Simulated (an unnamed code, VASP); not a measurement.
# Cross-check of Te2Mo between VASP and the unnamed code, part 2 of 2

One calculation is typed for both programs; each brings its own data sets. How far apart do they land? The cell is taken from a series of runs on this material, whose earlier steps may have relaxed, scaled, displaced or heated it; both programs get it as it stands.

VASP 6.6.1 and the unnamed code.

So far: Set-up; VASP: dielectric response, PBEsol.

### 3. The unnamed code: dielectric response, PBEsol

Level of this step: the unnamed code beside VASP: Kohn-Sham DFT, plane waves, PBEsol (unnamed code).

The unnamed code runs on its default PAW (the set named soft_2) files.

The same cell, functional and mesh now go to the unnamed code, which takes its cutoff from its data sets.

The input, input.yaml:

```yaml
crystal:
  lattice:
    - [3.4943221174, 0.0, 0.0]
    - [-1.7471610587, 3.0261717227, 0.0]
    - [0.0, 0.0, 14.0048746622]
  atoms:
    - { symbol: Te, position: [0.6666666667, 0.3333333333, 0.3788969846] }
    - { symbol: Te, position: [0.3333333333, 0.6666666667, 0.8788969846] }
    - { symbol: Te, position: [0.6666666667, 0.3333333333, 0.1211030154] }
    - { symbol: Te, position: [0.3333333333, 0.6666666667, 0.6211030154] }
    - { symbol: Mo, position: [0.6666666667, 0.3333333333, 0.75] }
    - { symbol: Mo, position: [0.3333333333, 0.6666666667, 0.25] }
kpoints:
  mp_grid: { grid: [7, 7, 2] }
scf:
  occupations: { method: fixed }
hamiltonian:
  xc: pbesol
  pseudopotentials: { kind: paw }
dielectric: {}
```

Command:

```
> dft run input.yaml --threads 4 --pin off --max-ram 8192MiB --backend cpu --events-out ev --progress --plain --runs-dir out
```

Numbers of over 12 decimals in the logs are rounded to 6 here.

What it wrote:

```text
Engine: dft, x86_64-unknown-linux-gnu
Pseudopotentials: kind: paw
Pseudopotential: Te, paw, valence charge 16, recommended cutoff 420 eV (normal), Te.paw
Pseudopotential: Mo, paw, valence charge 14, recommended cutoff 420 eV (normal), Mo.paw
Functional definition: PBEsol
  exchange = pbesol_x
  correlation = pbesol_c
Crystal: 6 atoms, lattice volume = 148.093 Å³
Basis set: ecut = 420 eV, 2849 PW (Γ), exchange–correlation on 48×48×192 points (8 copies of the dense FFT grid, shifted against one another)
Bands: 56, of which v1, the nominal top of the filled ones, is band 46 counted from 1 (45 counted from 0)
Symmetry: 24 space group operations
k-points: 32 of 98 (irreducible under 2 space group operations, time reversal used)
Non-local potential: Te, projectors of the file, l = 0: 2, l = 1: 2, l = 2: 2, l = 3: 2
Non-local potential: Mo, projectors of the file, l = 0: 3, l = 1: 2, l = 2: 2, l = 3: 1
PAW form: soft (Blöchl's): semilocal exchange-correlation on the pseudo side does not see the compensation charge
PAW frozen core: Te, regenerated for the run's functional, and the local potential with it (the file was generated under x = pbe(κ = 0.804, μ = 0.219515), c = pbe(β = 0.066725))
PAW frozen core: Mo, regenerated for the run's functional, and the local potential with it (the file was generated under x = pbe(κ = 0.804, μ = 0.219515), c = pbe(β = 0.066725))
PAW one-centre angular grid: Te, 590 points (default); XC on 64 Gauss nodes
PAW one-centre angular grid: Mo, 590 points (default); XC on 64 Gauss nodes
Initial density: superposition of atomic densities (neutral atoms: chi_scale 0, normalization atom), corrected by the library's trained network
Initial wavefunctions: pseudopotential atomic-orbital guess
Functional: x = pbesol(κ = 0.804, μ = 0.123457), c = pbesol(β = 0.046)
SCF iter   1: F=—  HF=-37402.713797 eV  |F-HF|=—  |Δ(HF+E_count)|=         —  Δρ=5.56e-3  dr2=3.66e-2  ethr=1.77e-3  ⟨swp⟩=5.1  Hψ=5614  notcnv=0  defer=220
preconditioner: auto → Resta (q_TF=auto, 2.520 Å⁻¹)  ε∞=6.9  [insulator: Δε(μ)=0.859 eV  Ē_g=7.557 eV  n_scr=52 (ndim 8)  ℏωp=18.3 eV  f_vac=0.021  ε∞_Penn≈6.9]
SCF iter   2: F=—  HF=-37402.714466 eV  |F-HF|=—  |Δ(HF+E_count)|=   6.69e-4  Δρ=2.89e-3  dr2=1.13e-2  ethr=3.98e-5  ⟨swp⟩=2.5  Hψ=2705  notcnv=0  defer=252
SCF iter   3: F=—  HF=-37402.714934 eV  |F-HF|=—  |Δ(HF+E_count)|=   4.68e-4  Δρ=1.72e-3  dr2=2.04e-3  ethr=1.23e-5  ⟨swp⟩=2.0  Hψ=1983  notcnv=0  defer=254
SCF iter   4: F=—  HF=-37402.715698 eV  |F-HF|=—  |Δ(HF+E_count)|=   7.64e-4  Δρ=7.63e-4  dr2=4.11e-4  ethr=2.21e-6  ⟨swp⟩=1.9  Hψ=1870  notcnv=0  defer=250
SCF iter   5: F=—  HF=-37402.715898 eV  |F-HF|=—  |Δ(HF+E_count)|=   2.01e-4  Δρ=1.69e-4  dr2=4.18e-5  ethr=4.46e-7  ⟨swp⟩=2.2  Hψ=2410  notcnv=0  defer=192
SCF iter   6: F=—  HF=-37402.715917 eV  |F-HF|=—  |Δ(HF+E_count)|=   1.90e-5  Δρ=2.65e-5  dr2=1.06e-6  ethr=4.55e-8  ⟨swp⟩=2.0  Hψ=2229  notcnv=0  defer=137
SCF iter   7: F=—  HF=-37402.715921 eV  |F-HF|=—  |Δ(HF+E_count)|=   3.60e-6  Δρ=7.40e-6  dr2=1.29e-7  ethr=1.15e-9  ⟨swp⟩=2.0  Hψ=2273  notcnv=0  defer=111
SCF iter   8: F=—  HF=-37402.715921 eV  |F-HF|=—  |Δ(HF+E_count)|=   2.94e-8  Δρ=1.13e-6  dr2=2.37e-9  ethr=1.41e-10  ⟨swp⟩=2.0  Hψ=2130  notcnv=0  defer=113
SCF iter   9: F=—  HF=-37402.715921 eV  |F-HF|=—  |Δ(HF+E_count)|=  4.07e-10  Δρ=4.06e-7  dr2=3.02e-10  ethr=2.58e-12  ⟨swp⟩=3.0  Hψ=3292  notcnv=0  defer=113
SCF iter  10: F=-37402.715921 eV  HF=-37402.715921 eV  |F-HF|=1.46e-11  |Δ(HF+E_count)|=  7.28e-12  Δρ=7.57e-8  dr2=1.02e-11  ethr=1.00e-12  ⟨swp⟩=11.1  Hψ=6715  notcnv=0
SCF 1 converged in 10 iterations: F = -37402.715921 eV  dr2 = 1.02e-11
  greatest PAW one-centre occupation: 0.999 electrons in one spin orbital (limit 2), on the Mo atom at site 5 (counted from 0), in its partial waves of l = 0
NSCF: frozen V_eff on 6 k-points
DFPT response loops at Γ: preconditioner auto → Resta (q_TF=auto, 2.520 Å⁻¹)  ε∞=8.4 (no band partly filled); β = 1.00, the filter's whole step (`scf.mixing.beta` (0.50) is not read by the response loops at its default; to damp them type it under 1.00, their step now; it binds the ground state too); Broyden in place of MSR1
── the response to a field inside a basis, on 14×14×4 k-points: an SCF that follows is theirs, and a resumed run solves both again ──
Bands: 47, of which v1, the nominal top of the filled ones, is band 46 counted from 1 (45 counted from 0)
k-points: 112 of 784 (irreducible under 8 space group operations)
Initial density: handed on by an earlier stage of this run
Initial wavefunctions: pseudopotential atomic-orbital guess (no wavefunctions were taken with the density)
Eigensolver: Dense (112 Hₖ)
SCF iter   1: F=—  HF=-37402.463279 eV  |F-HF|=—  |Δ(HF+E_count)|=         —  Δρ=3.68e-4  dr2=1.18e-4  ethr=1.00e-1
preconditioner: auto → Resta (q_TF=auto, 2.520 Å⁻¹)  ε∞=10.7  [insulator: Δε(μ)=0.769 eV  Ē_g=5.864 eV  n_scr=52 (ndim 8)  ℏωp=18.3 eV  f_vac=0.015  ε∞_Penn≈10.7]
SCF iter   2: F=—  HF=-37402.463289 eV  |F-HF|=—  |Δ(HF+E_count)|=   1.01e-5  Δρ=2.02e-4  dr2=4.01e-5  ethr=1.28e-7
SCF iter   3: F=—  HF=-37402.463299 eV  |F-HF|=—  |Δ(HF+E_count)|=   9.51e-6  Δρ=8.31e-5  dr2=1.63e-5  ethr=4.36e-8
SCF iter   4: F=—  HF=-37402.463297 eV  |F-HF|=—  |Δ(HF+E_count)|=   1.21e-6  Δρ=2.66e-5  dr2=3.52e-6  ethr=1.77e-8
SCF iter   5: F=—  HF=-37402.463297 eV  |F-HF|=—  |Δ(HF+E_count)|=   2.82e-7  Δρ=8.51e-6  dr2=3.54e-7  ethr=3.82e-9
SCF iter   6: F=-37402.463297 eV  HF=-37402.463297 eV  |F-HF|=5.42e-9  |Δ(HF+E_count)|=   5.36e-9  Δρ=1.80e-6  dr2=1.68e-8  ethr=3.84e-10
SCF 1 converged in 6 iterations: F = -37402.463297 eV  dr2 = 1.68e-8
  greatest PAW one-centre occupation: 0.998 electrons in one spin orbital (limit 2), on the Mo atom at site 5 (counted from 0), in its partial waves of l = 0
DFPT response loops at Γ: preconditioner auto → Resta (q_TF=auto, 2.520 Å⁻¹)  ε∞=8.8 (no band partly filled); β = 1.00, the filter's whole step (`scf.mixing.beta` (0.50) is not read by the response loops at its default; to damp them type it under 1.00, their step now; it binds the ground state too); Broyden in place of MSR1
SCF converged after 10 iterations
Free energy (F): -37402.715921 eV
Harris-Foulkes:  -37402.715921 eV  (|F-HF|=1.46e-11)
Internal energy: -37402.715921 eV  (E = F + TS)
E sigma→0 (E₀):  -37402.715921 eV
Fermi energy:    12.482805 eV
--- Per-component energies (eV) ---
  E_band       = -1136.645080
  E_kinetic    = 1611.955492
  E_local      = -7378.740980  (includes V_loc(G=0)·N_el)
  E_nonlocal   = -939.185809
  E_hartree    = 4130.416802
  E_xc         = -861.021475
  E_vxc        = -877.305807  (∫ρ·V_xc dr)
  E_paw        = -24628.684255  (= ΣΔE_a)
  E_vpaw       = -1814.200984  (= ΣTr[D̂ρ^β])
  E_aug_tail   = -0.000628  (compensation charges beyond the density's cutoff)
  E_ewald      = -9339.372928
  E_core_change = 1.917859  (= ΣΔE_core)
  E_smearing   = -0.000000  (= −TS)
  E_closure    = 0.000000  (closes the sum)
  Σ components = -37402.715921   (vs F -37402.715921, Δ=0.00e0)
--- Band table (eV; the first three rows and the last of 32) ---
  k-point 0: bands = [... 42 lower, 11.5346, 11.5346, 12.1282, 12.4828, 15.5140, 15.5140, 15.6445, 15.6445, ... 6 higher]
  k-point 1: bands = [... 42 lower, 11.5181, 11.5181, 12.3922, 12.3922, 15.5519, 15.5519, 15.5519, 15.5519, ... 6 higher]
  k-point 2: bands = [... 42 lower, 11.3857, 11.4633, 12.1795, 12.3380, 14.6119, 14.7734, 14.8051, 14.8755, ... 6 higher]
  k-point 31: bands = [... 42 lower, 11.0104, 11.0104, 11.9421, 11.9421, 13.6612, 13.6612, 14.1600, 14.1600, ... 6 higher]
--- Dielectric response (ions clamped): 3 representative field directions + reference, inside a basis on a mesh of 784 k-points (Σ response iterations 15) ---
  ε∞ (high-frequency dielectric tensor):
       19.929123     0.000000     0.000000
        0.000000    19.929123     0.000000
        0.000000     0.000000    11.005431
  Born effective charges Z* (e; rows j = field, columns β = displacement):
    site 0:
         1.63860    0.00000    0.00000
         0.00000    1.63860   -0.00000
         0.00000   -0.00000    0.86315
    site 1:
         1.63860    0.00000   -0.00000
        -0.00000    1.63860   -0.00000
         0.00000    0.00000    0.86315
    site 2:
         1.63860    0.00000   -0.00000
        -0.00000    1.63860    0.00000
        -0.00000   -0.00000    0.86315
    site 3:
         1.63860    0.00000    0.00000
         0.00000    1.63860   -0.00000
         0.00000    0.00000    0.86315
    site 4:
        -3.27721    0.00000   -0.00000
        -0.00000   -3.27721    0.00000
         0.00000   -0.00000   -1.72630
    site 5:
        -3.27721    0.00000   -0.00000
        -0.00000   -3.27721    0.00000
         0.00000   -0.00000   -1.72630
  Z* charge neutrality: 3.130e-2 e pre-enforcement
  solved inside a basis spanned on kpoints, on 14×14×4 k-points, its susceptibility summed on 16×16×4: ε∞ is read to err by 9.0e-2, Z* by 2.6e-2 e (field_mesh: kpoints solves on kpoints); Z* is corrected for what the basis lacks
```

The job ended after 1.9 min (4 threads of Intel Xeon at 2.70GHz, shared host; peak memory 1.9 GiB).

In the SCF lines HF is the Harris–Foulkes energy and dr2 the Hartree energy of the density residual, in eV; the loop may stop once dr2 is under the threshold and the program's other checks hold. Hψ counts applications of the Hamiltonian.

### 4. Comparison

Known differences besides the potentials themselves: fixed occupations in the unnamed code, narrow Gaussian smearing in VASP; VASP's response is taken on the typed mesh, the unnamed code refines its own for the field response alone; the data sets hold 92 valence electrons in the unnamed code (on its default PAW (the set named soft_2) files) and 52 in VASP; the cutoff is 420 eV in the unnamed code and 400 eV in VASP; the unnamed code makes its cores anew for this functional, VASP keeps those of its PBE data sets. Total energies have different zeros and are not compared.

Compared:

| quantity | unnamed code | VASP | difference |
| --- | --- | --- | --- |
| ε∞ xx | 19.93 | 19.93 | -0.02 % |
| ε∞ yy | 19.93 | 19.93 | -0.02 % |
| ε∞ zz | 11.01 | 11.24 | -2.12 % |

### 5. Summary of results

| Property | Result |
| --- | --- |
| difference in ε∞ zz (dielectric response, PBEsol) | -2.1 % |

The difference in ε∞ zz is -2.1 % (dielectric response, PBEsol), within the 5 % picked in this series as the mark of a large difference. The data sets hold unlike numbers of valence electrons (92 in the unnamed code and 52 in VASP), so part of the differences may come from the potentials. Such differences can come from data sets, numerical settings and the points named under the comparisons, not from the functional's error against experiment.

[Lines on the potential files, build, host, timing and source positions are cut from VASP's logs without a mark.]

[Logs are printed without paths, hosts, clocks, repeated set-up lines and the standing remarks that a program may print on its own settings, such as how far it seeks lower states.]

[Hosts, paths, dates, database ids (printed as entryN), source tags and the programs' standing remarks are cut or masked in the printed files.]

[VASP runs that did not converge can be left out without a line of their own.]
